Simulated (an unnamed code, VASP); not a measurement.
Given: the input of a run of VASP 6.6.1 on Mg3Fe.

File INCAR:

```
PREC = Accurate ; ENCUT = 520
EDIFF = 1E-7 ; ISMEAR = -1
SIGMA = 0.05 ; LREAL = False
LASPH = True ; NELM = 120
ALGO = Normal ; ISIF = 2
LWAVE = False ; LCHARG = True
ISPIN = 2 ; MAGMOM = -2.13 -2.09 0 0 0 0 0 0
LORBIT = 11 ; LMAXMIX = 4
METAGGA = R2SCAN ; LMIXTAU = True
LELF = True ; LVHAR = True
```

The input KPOINTS:

```
Automatic mesh
0
Gamma
  7 5 2
```

POSCAR

```
Mg3Fe
1.0
    2.9333910000      0.0000000000      0.0000000000
    0.0000000000      4.6695680000      0.0000000000
    0.0000000000      0.0000000000     10.2976440000
Fe Mg
2 6
Direct
    0.0000000000      0.0000000000      0.0794065000
    0.0000000000      0.0000000000      0.5794065000
    0.0000000000      0.5000000000      0.4289205000
    0.0000000000      0.5000000000      0.9289205000
    0.5000000000      0.5000000000      0.1600870000
    0.5000000000      0.5000000000      0.6600870000
    0.5000000000      0.0000000000      0.3315865000
    0.5000000000      0.0000000000      0.8315865000
```

Potentials or basis: VASP PAW PBE potentials, release 64 (Fe, Mg).

The run is started by

```console
$ cat potpaw_PBE.64/Fe/POTCAR potpaw_PBE.64/Mg/POTCAR > POTCAR
$ mpirun -np 1 vasp_std > vasp.out
```

**Question.** Set up the same calculation for the unnamed code. Potentials there: unnamed-code PAW.

**Answer.** As run (the cutoff follows the program's own potentials):

Contents of input.yaml:

```yaml
crystal:
  lattice:
    - [2.933391, 0.0, 0.0]
    - [0.0, 4.669568, 0.0]
    - [0.0, 0.0, 10.297644]
  atoms:
    - { symbol: Fe, position: [0.0, 0.0, 0.0794065], spin: -2.13 }
    - { symbol: Fe, position: [0.0, 0.0, 0.5794065], spin: -2.09 }
    - { symbol: Mg, position: [0.0, 0.5, 0.4289205] }
    - { symbol: Mg, position: [0.0, 0.5, 0.9289205] }
    - { symbol: Mg, position: [0.5, 0.5, 0.160087] }
    - { symbol: Mg, position: [0.5, 0.5, 0.660087] }
    - { symbol: Mg, position: [0.5, 0.0, 0.3315865] }
    - { symbol: Mg, position: [0.5, 0.0, 0.8315865] }
hamiltonian:
  xc: r2scan
  pseudopotentials: { kind: paw }
magnetization:
  spin_polarized: true
kpoints:
  mp_grid: { grid: [7, 5, 2] }
scf:
  occupations: { method: fermi_dirac, width: 0.05 }
output:
  forces: true
  stress: true
  eigenvalues: true
```

Potentials or basis: unnamed-code PAW.

Command:

```sh
$ dft run input.yaml --threads 4 --pin off --max-ram 11264MiB --backend cpu --events-out ev --progress --plain --runs-dir out
```

Both were run:

|  | VASP | unnamed code | unnamed code less VASP |
| --- | --- | --- | --- |
| gap on the k mesh at the Fermi level (eV) | none | none | - |
| pressure (GPa) | 3.6 | 3.9 | +0.28 |
| largest component of the traceless stress (GPa) | 1.18 | 1.25 | +0.078 |
| rms of the force components (eV/Å) | 0.113 | 0.113 | -0.0002 |
| net moment per atom (μB) | 0.65 | 0.65 | +0.002 |
| size of the moment on the site where the two differ most (μB) | 0.03 | 0.06 | +0.037 |

Site moments also hang on the region over which each program counts them. Atom by atom the forces differ by 0.001 eV/Å (rms over components). A gap of «none» marks a metal or a gap that the smearing closes. The two sets of potentials don't hold the same shells in valence.

Caveats: the PAW data sets were made with another functional, which shifts forces and pressure a little (VASP); the magnetic or orbital state may not be the lowest (unnamed code); the PAW data sets come from PBE, with cores solved anew for the run's functional, which leaves a small shift of forces and pressure (unnamed code).

Run times:

- unnamed code: 163 s of wall time on 4 threads of an Intel Xeon at 2.5 GHz (Skylake/Cascade Lake), started by `dft run input.yaml --threads 4 --pin off --max-ram 11264MiB --backend cpu --events-out ev --progress --plain --runs-dir out`.

Each run was timed once on a host shared with other jobs, which can slow it. A run may also have computed things that aren't shown. The unnamed code was a development build. These times show the scale of the cost.
